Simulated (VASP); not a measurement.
# NaMo18S36 (a cell with a defect) in VASP: single point with PBE

Aim: the single point of NaMo18S36 (a cell with a defect) with PBE.

Program: VASP 6.6.1. These are calculated values, not measurements. Logs are shortened: lines on timing, memory, paths and dates and some standing lists are left out, and cuts for length are marked.

### 1 The cell of the first run

The cell holds a defect, 55 atoms: a = 9.367 Å, b = 9.367 Å, c = 12.083 Å, α = 90.00°, β = 90.00°, γ = 120.00°.

### 2 Single point, PBE

Contents of INCAR:

```
  ALGO = Normal
  EDIFF = 1E-6
  ENCUT = 400
  GGA = PE
  GGA_COMPAT = False
  ISIF = 2
  ISMEAR = -1
  LASPH = True
  LCHARG = False
  LREAL = Auto
  LWAVE = False
  NBANDS = 270
  NELECT = 474.0
  NELM = 120
  PREC = Accurate
  SIGMA = 0.01
```

Contents of KPOINTS:

```
Automatic mesh
0
Gamma
  1 1 1
  0.25 0.25 0.25
```

Contents of POSCAR:

```
NaMo18S36
1.0
    9.3669867963      0.0000000847      0.0000000000
   -4.6834934715      8.1120484801      0.0000000000
    0.0000000000      0.0000000000     12.0827026882
Mo S Na
18 36 1
Direct
    0.2222222217      0.1111111117      0.2500000000
    0.1111111117      0.2222222217      0.7500000000
    0.2222222200      0.4444444433      0.2500000000
    0.1111111117      0.5555555567      0.7500000000
    0.2222222217      0.7777777767      0.2500000000
    0.1111111133      0.8888888900      0.7500000000
    0.5555555567      0.1111111117      0.2500000000
    0.4444444433      0.2222222200      0.7500000000
    0.5555555550      0.4444444433      0.2500000000
    0.4444444433      0.5555555550      0.7500000000
    0.5555555550      0.7777777783      0.2500000000
    0.4444444433      0.8888888900      0.7500000000
    0.8888888900      0.1111111133      0.2500000000
    0.7777777767      0.2222222217      0.7500000000
    0.8888888900      0.4444444433      0.2500000000
    0.7777777783      0.5555555550      0.7500000000
    0.8888888900      0.7777777783      0.2500000000
    0.7777777783      0.8888888900      0.7500000000
    0.2222222217      0.1111111117      0.6213714200
    0.1111111117      0.2222222217      0.3786285800
    0.2222222217      0.1111111117      0.8786285800
    0.1111111117      0.2222222217      0.1213714200
    0.2222222200      0.4444444433      0.6213714200
    0.1111111117      0.5555555567      0.3786285800
    0.2222222200      0.4444444433      0.8786285800
    0.1111111117      0.5555555567      0.1213714200
    0.2222222217      0.7777777767      0.6213714200
    0.1111111133      0.8888888900      0.3786285800
    0.2222222217      0.7777777767      0.8786285800
    0.1111111133      0.8888888900      0.1213714200
    0.5555555567      0.1111111117      0.6213714200
    0.4444444433      0.2222222200      0.3786285800
    0.5555555567      0.1111111117      0.8786285800
    0.4444444433      0.2222222200      0.1213714200
    0.5555555550      0.4444444433      0.6213714200
    0.4444444433      0.5555555550      0.3786285800
    0.5555555550      0.4444444433      0.8786285800
    0.4444444433      0.5555555550      0.1213714200
    0.5555555550      0.7777777783      0.6213714200
    0.4444444433      0.8888888900      0.3786285800
    0.5555555550      0.7777777783      0.8786285800
    0.4444444433      0.8888888900      0.1213714200
    0.8888888900      0.1111111133      0.6213714200
    0.7777777767      0.2222222217      0.3786285800
    0.8888888900      0.1111111133      0.8786285800
    0.7777777767      0.2222222217      0.1213714200
    0.8888888900      0.4444444433      0.6213714200
    0.7777777783      0.5555555550      0.3786285800
    0.8888888900      0.4444444433      0.8786285800
    0.7777777783      0.5555555550      0.1213714200
    0.8888888900      0.7777777783      0.6213714200
    0.7777777783      0.8888888900      0.3786285800
    0.8888888900      0.7777777783      0.8786285800
    0.7777777783      0.8888888900      0.1213714200
    0.6666666667      0.6666666667      0.0000000000
```

Potentials or basis: VASP PAW PBE potentials, release 64 (Mo_sv, S, Na_pv).

Launch:

```
$ cat potpaw_PBE.64/Mo_sv/POTCAR potpaw_PBE.64/S/POTCAR potpaw_PBE.64/Na_pv/POTCAR > POTCAR
$ mpirun -np 1 vasp_std > vasp.out
```

OUTCAR:

```text
EDIFF = 1E-6
   ENCUT = 400
   GGA = PE
   ISIF = 2
   ISMEAR = -1
   LASPH = True
   LREAL = Auto
   NELECT = 474.0
   NELM = 120
   PREC = Accurate

 ion  position               nearest neighbor table
   1  0.222  0.111  0.250-  20 2.38  22 2.38  32 2.38  34 2.38  28 2.38  30 2.38   3 3.12   9 3.12
                            13 3.12  17 3.12   5 3.12   7 3.12
   2  0.111  0.222  0.750-  19 2.38  21 2.38  23 2.38  25 2.38  43 2.38  45 2.38  10 3.12   8 3.12
                             6 3.12  18 3.12   4 3.12  14 3.12
   3  0.222  0.444  0.250-  20 2.38  22 2.38  24 2.38  26 2.38  36 2.38  38 2.38  13 3.12  15 3.12
                             1 3.12   5 3.12  11 3.12   9 3.12
   4  0.111  0.556  0.750-  27 2.38  29 2.38  23 2.38  25 2.38  47 2.38  49 2.38  12 3.12  10 3.12
                             6 3.12  16 3.12   2 3.12  14 3.12
   5  0.222  0.778  0.250-  24 2.38  26 2.38  40 2.38  42 2.38  28 2.38  30 2.38  11 3.12  17 3.12
                             3 3.12  15 3.12   1 3.12   7 3.12
   6  0.111  0.889  0.750-  19 2.38  21 2.38  27 2.38  29 2.38  51 2.38  53 2.38   8 3.12  12 3.12
                             4 3.12   2 3.12  16 3.12  18 3.12
   7  0.556  0.111  0.250-  44 2.38  46 2.38  40 2.38  42 2.38  32 2.38  34 2.38   9 3.12  15 3.12
                            13 3.12  11 3.12   5 3.12   1 3.12
   8  0.444  0.222  0.750-  19 2.38  21 2.38  31 2.38  33 2.38  35 2.38  37 2.38  12 3.12   6 3.12
                             2 3.12  14 3.12  10 3.12  16 3.12
   9  0.556  0.444  0.250-  32 2.38  34 2.38  48 2.38  50 2.38  36 2.38  38 2.38   7 3.12   1 3.12
[... 40 lines left out ...]
  40  0.444  0.889  0.379-   5 2.38   7 2.38  11 2.38
  41  0.556  0.778  0.879-  55 2.32  10 2.38  18 2.38  12 2.38
  42  0.444  0.889  0.121-   5 2.38   7 2.38  11 2.38
  43  0.889  0.111  0.621-  14 2.38   2 2.38  18 2.38
  44  0.778  0.222  0.379-   7 2.38  15 2.38  13 2.38
  45  0.889  0.111  0.879-  14 2.38   2 2.38  18 2.38
  46  0.778  0.222  0.121-   7 2.38  15 2.38  13 2.38
  47  0.889  0.444  0.621-  14 2.38   4 2.38  16 2.38
  48  0.778  0.556  0.379-  17 2.38   9 2.38  15 2.38
  49  0.889  0.444  0.879-  14 2.38   4 2.38  16 2.38
  50  0.778  0.556  0.121-  55 2.32  17 2.38   9 2.38  15 2.38
  51  0.889  0.778  0.621-  16 2.38   6 2.38  18 2.38
  52  0.778  0.889  0.379-  13 2.38  11 2.38  17 2.38
  53  0.889  0.778  0.879-  55 2.32  16 2.38   6 2.38  18 2.38
  54  0.778  0.889  0.121-  55 2.32  13 2.38  11 2.38  17 2.38
  55  0.667  0.667  0.000-  54 2.32  50 2.32  41 2.32  53 2.32  37 2.32  38 2.32

  LATTYP: Found a hexagonal cell.
 ALAT       =     9.3669867963
 C/A-ratio  =     1.2899241721

  Lattice vectors:

 A1 = (   9.3669867963,   0.0000000847,   0.0000000000)
 A2 = (  -4.6834934715,   8.1120484801,   0.0000000000)
 A3 = (   0.0000000000,   0.0000000000,  12.0827026882)

Analysis of symmetry for initial positions (statically):
=====================================================================
 Subroutine PRICEL returns:
 Original cell was already a primitive cell.

 Routine SETGRP: Setting up the symmetry group for a
 hexagonal supercell.

 Subroutine GETGRP returns: Found 12 space group operations
 (whereof  2 operations were pure point group operations)
 out of a pool of 24 trial point group operations.

The static configuration has the point symmetry C_2 .
 The point group associated with its full space group is D_3d.

Analysis of symmetry for dynamics (positions and initial velocities):
=====================================================================
 Subroutine PRICEL returns:
 Original cell was already a primitive cell.

 Routine SETGRP: Setting up the symmetry group for a
 hexagonal supercell.

 Subroutine GETGRP returns: Found 12 space group operations
 (whereof  2 operations were pure point group operations)
 out of a pool of 24 trial point group operations.

The dynamic configuration has the point symmetry C_2 .
 The point group associated with its full space group is D_3d.

 Subroutine INISYM returns: Found 12 space group operations
 (whereof  2 operations are pure point group operations),
 and found     1 'primitive' translations

----------------------------------------------------------------------------------------

                                     Primitive cell

  volume of cell :     918.1096
[... 123 lines left out ...]

----------------------------------------------------------------------------------------

 KPOINTS: Automatic mesh

Automatic generation of k-mesh.
 Grid dimensions read from file:
 generate k-points for:    1    1    1

 Generating k-lattice:

  Cartesian coordinates                     Fractional coordinates (reciprocal lattice)
     0.106757917  0.061636713  0.000000000     1.000000000  0.000000000  0.000000000
    -0.000000001  0.123273424  0.000000000     0.000000000  1.000000000  0.000000000
     0.000000000  0.000000000  0.082762940     0.000000000  0.000000000  1.000000000

  Length of vectors
     0.123273424  0.123273424  0.082762940

  Shift w.r.t. Gamma in fractional coordinates (k-lattice)
     0.250000000  0.250000000  0.250000000

 Subroutine IBZKPT returns following result:
 ===========================================

 Found      1 irreducible k-points:

 Following reciprocal coordinates:
            Coordinates               Weight
  0.250000  0.250000  0.250000     12.000000
   k-points           NKPTS =      1   k-points in BZ     NKDIM =      1   number of bands    NBANDS=    270
   number of dos      NEDOS =    301   number of ions     NIONS =     55
   total plane-waves  NPLWV = 327680
   dimension x,y,z NGX =    64 NGY =   64 NGZ =   80
   dimension x,y,z NGXF=   128 NGYF=  128 NGZF=  160
   ions per type =              18  36   1
   NGX,Y,Z   is equivalent  to a cutoff of  11.36, 11.36, 11.01 a.u.
   NGXF,Y,Z  is equivalent  to a cutoff of  22.72, 22.72, 22.01 a.u.
 SYSTEM =  unknown system
   PREC   = accura    normal or accurate (medium, high low for compatibility)
   ISTART =      0    job   : 0-new  1-cont  2-samecut
   ICHARG =      2    charge: 1-file 2-atom 10-const
   ISPIN  =      1    spin polarized calculation?
   LNONCOLLINEAR =      F non collinear calculations
   LSORBIT =      F    spin-orbit coupling
   LASPH  =      T    aspherical Exc in radial PAW
   ENCUT  =  400.0 eV  29.40 Ry    5.42 a.u.  15.28 15.28 19.70*2*pi/ulx,y,z
   NELM   =    120;   NELMIN=  2; NELMDL= -5     # of ELM steps
   EDIFF  = 0.1E-05   stopping-criterion for ELM
   LREAL  =      T    real-space projection
   EDIFFG = 0.1E-04   stopping-criterion for IOM
   NSW    =      0    number of steps for IOM
   IBRION =     -1    ionic relax: 0-MD 1-quasi-New 2-CG
   NFREE  =      0    steps in history (QN), initial steepest desc. (CG)
   ISIF   =      2    stress and relaxation
   ISYM   =      2    0-nonsym 1-usesym 2-fastsym
   POTIM  = 0.5000    time-step for ionic-motion
   TEBEG  =    0.0;   TEEND  =   0.0 temperature during run
   PSTRESS=    0.0 pullay stress
   NELECT =     474.0000    total number of electrons
   NUPDOWN=      -1.0000    fix difference up-down
   EMIN   =  10.00;   EMAX   =-10.00  energy-range for DOS
   EFERMI =   0.00;   METHOD = LEGACY
   ISMEAR =    -1;   SIGMA  =   0.01  broadening in eV -4-tet -1-fermi 0-gaus
   EFERMI_NEDOS =   21; number of points for ismear=-14 and -15
   IALGO  =     38    algorithm
   IMIX   =      4    mixing-type and parameters
     AMIX     =   0.40;   BMIX     =  1.00
     AMIX_MAG =   1.60;   BMIX_MAG =  1.00
  volume/ion in A,a.u.               =      16.69       112.65
  Fermi-wavevector in a.u.,A,eV,Ry     =   1.313317  2.481809 23.467335  1.724800
  Thomas-Fermi vector in A             =   2.443648
   LORBIT       =      0    0 simple, 1 ext, 2 COOP (PROOUT), +10 PAW based schemes
   GGA     = PE    functional components
   LHFCALC =     F    Hartree Fock is set to
   AEXX    =    0.0000 exact exchange contribution
   IVDW    =     0    specifies the selected vdW correction
   LEPSILON=     F    determine dielectric tensor
   LRPA    =     F    only Hartree local field effects (RPA)
 non-spin polarized calculation
  energy-cutoff  :      400.00
  volume of cell :      918.11
 maximum number of plane-waves:     16670
 NGX is ok and might be reduce to    64
   NGX = 31   NGY = 31   NGZ = 39

 number of electron     474.0000022 magnetization

 Free energy of the ion-electron system (eV)
  ---------------------------------------------------
  ext. energy  EPLUGINS =         0.00000000
  ---------------------------------------------------
  free energy    TOTEN  =      -399.78171438 eV

  energy without entropy =     -399.78171438  energy(sigma->0) =     -399.78171438

 E-fermi :   7.8656     XC(G=0): -11.1350

 val. band max:        7.6130553216   @ k =   0.2500   0.2500   0.2500
 cond. band min:       9.3189956314   @ k =   0.2500   0.2500   0.2500
 fundamental gap:      1.7059403098
 Fermi energy:         7.8656326067

 k-point     1 :       0.2500    0.2500    0.2500
  band No.  band energies     occupation
      1     -53.2721      2.00000
      2     -53.2721      2.00000
      3     -53.2644      2.00000
      4     -53.2644      2.00000
      5     -53.2537      2.00000
      6     -53.2537      2.00000
[... 241 lines left out ...]
    248       9.9244      0.00000
    249       9.9268      0.00000
 [bands above 249 left out]

------------------------ aborting loop because EDIFF is reached ----------------------------------------

  FORCE on cell =-STRESS in cart. coord.  units (eV):
  Direction    XX          YY          ZZ          XY          YZ          ZX
  --------------------------------------------------------------------------------------
  -------------------------------------------------------------------------------------
  Total       40.3307644     40.3307644     45.2117115      0.0000000     -0.0000000     -0.0000000
  in kB       70.3805245     70.3805245     78.8981815      0.0000000     -0.0000000     -0.0000000
  external PRESSURE =      73.2197435 kB  Pullay stress =       0.0000000 kB

 VOLUME and BASIS-vectors are now :
 -----------------------------------------------------------------------------
  energy-cutoff  :      400.00
  volume of cell :      918.11
      direct lattice vectors                 reciprocal lattice vectors
     9.366986796  0.000000085  0.000000000     0.106757917  0.061636713  0.000000000
    -4.683493472  8.112048480  0.000000000    -0.000000001  0.123273424  0.000000000
     0.000000000  0.000000000 12.082702688     0.000000000  0.000000000  0.082762940

 POSITION                                       TOTAL-FORCE (eV/Angst)
 -----------------------------------------------------------------------------------
      1.56116      0.90134      3.02068        -0.024485      0.014136     -0.019903
     -0.00000      1.80268      9.06203         0.024485     -0.014136      0.019903
     -0.00000      3.60535      3.02068        -0.043613     -0.025180     -0.082185
     -1.56116      4.50669      9.06203        -0.000000      0.028273      0.019903
     -1.56116      6.30937      3.02068         0.000000     -0.028273     -0.019903
     -3.12233      7.21071      9.06203         0.043613      0.025180      0.082185
[... 47 lines left out ...]
      3.12233      7.21071      1.46649        -0.000000      1.592948      0.692087
      3.12233      5.40803      0.00000        -0.000000      0.000000      0.000000
 -----------------------------------------------------------------------------------
    total drift:                               -0.000007     -0.000012      0.000000

  FREE ENERGIE OF THE ION-ELECTRON SYSTEM (eV)
  ---------------------------------------------------
  free  energy   TOTEN  =      -399.7817143821 eV

  energy  without entropy=     -399.7817143820  energy(sigma->0) =     -399.78171438
```

Wall time 18 min (1 thread of AMD EPYC 7R13, shared host); peak memory 0.74 GiB.

Results:

```yaml
Free_energy: -399.7817 eV
Largest_force: 1.737 eV/Å
```

Forces in eV/Å, atoms in the order of the input:
```
Mo  -0.024  0.014 -0.020
Mo   0.024 -0.014  0.020
Mo  -0.044 -0.025 -0.082
Mo   0.000  0.028  0.020
Mo   0.000 -0.028 -0.020
Mo   0.044  0.025  0.082
Mo   0.024  0.014 -0.020
Mo   0.000 -0.050  0.082
Mo   0.000 -0.086  0.103
Mo  -0.075 -0.043 -0.103
Mo  -0.075  0.043  0.103
Mo  -0.044  0.025  0.082
Mo   0.000  0.050 -0.082
Mo  -0.024 -0.014  0.020
Mo   0.044 -0.025 -0.082
Mo   0.075 -0.043 -0.103
Mo   0.075  0.043  0.103
Mo   0.000  0.086 -0.103
S    0.016 -0.009 -0.520
S   -0.016  0.009  0.520
S   -0.003  0.002  0.490
S    0.003 -0.002 -0.490
S    0.012  0.007 -0.513
S    0.000 -0.018  0.520
S   -0.050 -0.029  0.489
S    0.000  0.003 -0.490
S    0.000  0.018 -0.520
S   -0.012 -0.007  0.513
S    0.000 -0.003  0.490
S    0.050  0.029 -0.489
S   -0.016 -0.009 -0.520
S    0.000  0.014  0.513
S    0.003  0.002  0.490
S    0.000 -0.058 -0.489
S    0.000  0.002 -0.516
S    0.001  0.001  0.516
S    0.000 -1.593 -0.692
S   -1.380 -0.796  0.692
S    0.001 -0.001 -0.516
S    0.012 -0.007  0.513
S   -1.380  0.796 -0.692
S   -0.050  0.029 -0.489
S    0.000 -0.014 -0.513
S    0.016  0.009  0.520
S    0.000  0.058  0.489
S   -0.003 -0.002 -0.490
S   -0.012  0.007 -0.513
S   -0.001  0.001  0.516
S    0.050 -0.029  0.489
S    1.380 -0.796  0.692
S   -0.001 -0.001 -0.516
S    0.000 -0.002  0.516
S    1.380  0.796 -0.692
S    0.000  1.593  0.692
Na   0.000  0.000  0.000
```

Levels at points of the mesh, in eV from the Fermi level:
```tsv
k point	band 234	band 235	band 236	band 237	band 238	band 239	band 240	band 241
(0.25, 0.25, 0.25)	-0.73	-0.58	-0.47	-0.25	1.45	1.46	1.62	1.63
```

Caveat: the k points lie up to 0.77 Å⁻¹ apart; the cell carries a net charge on a neutralising background, which shifts energy and pressure; the cell is charged against a uniform background, so pressure and absolute levels hang on convention.
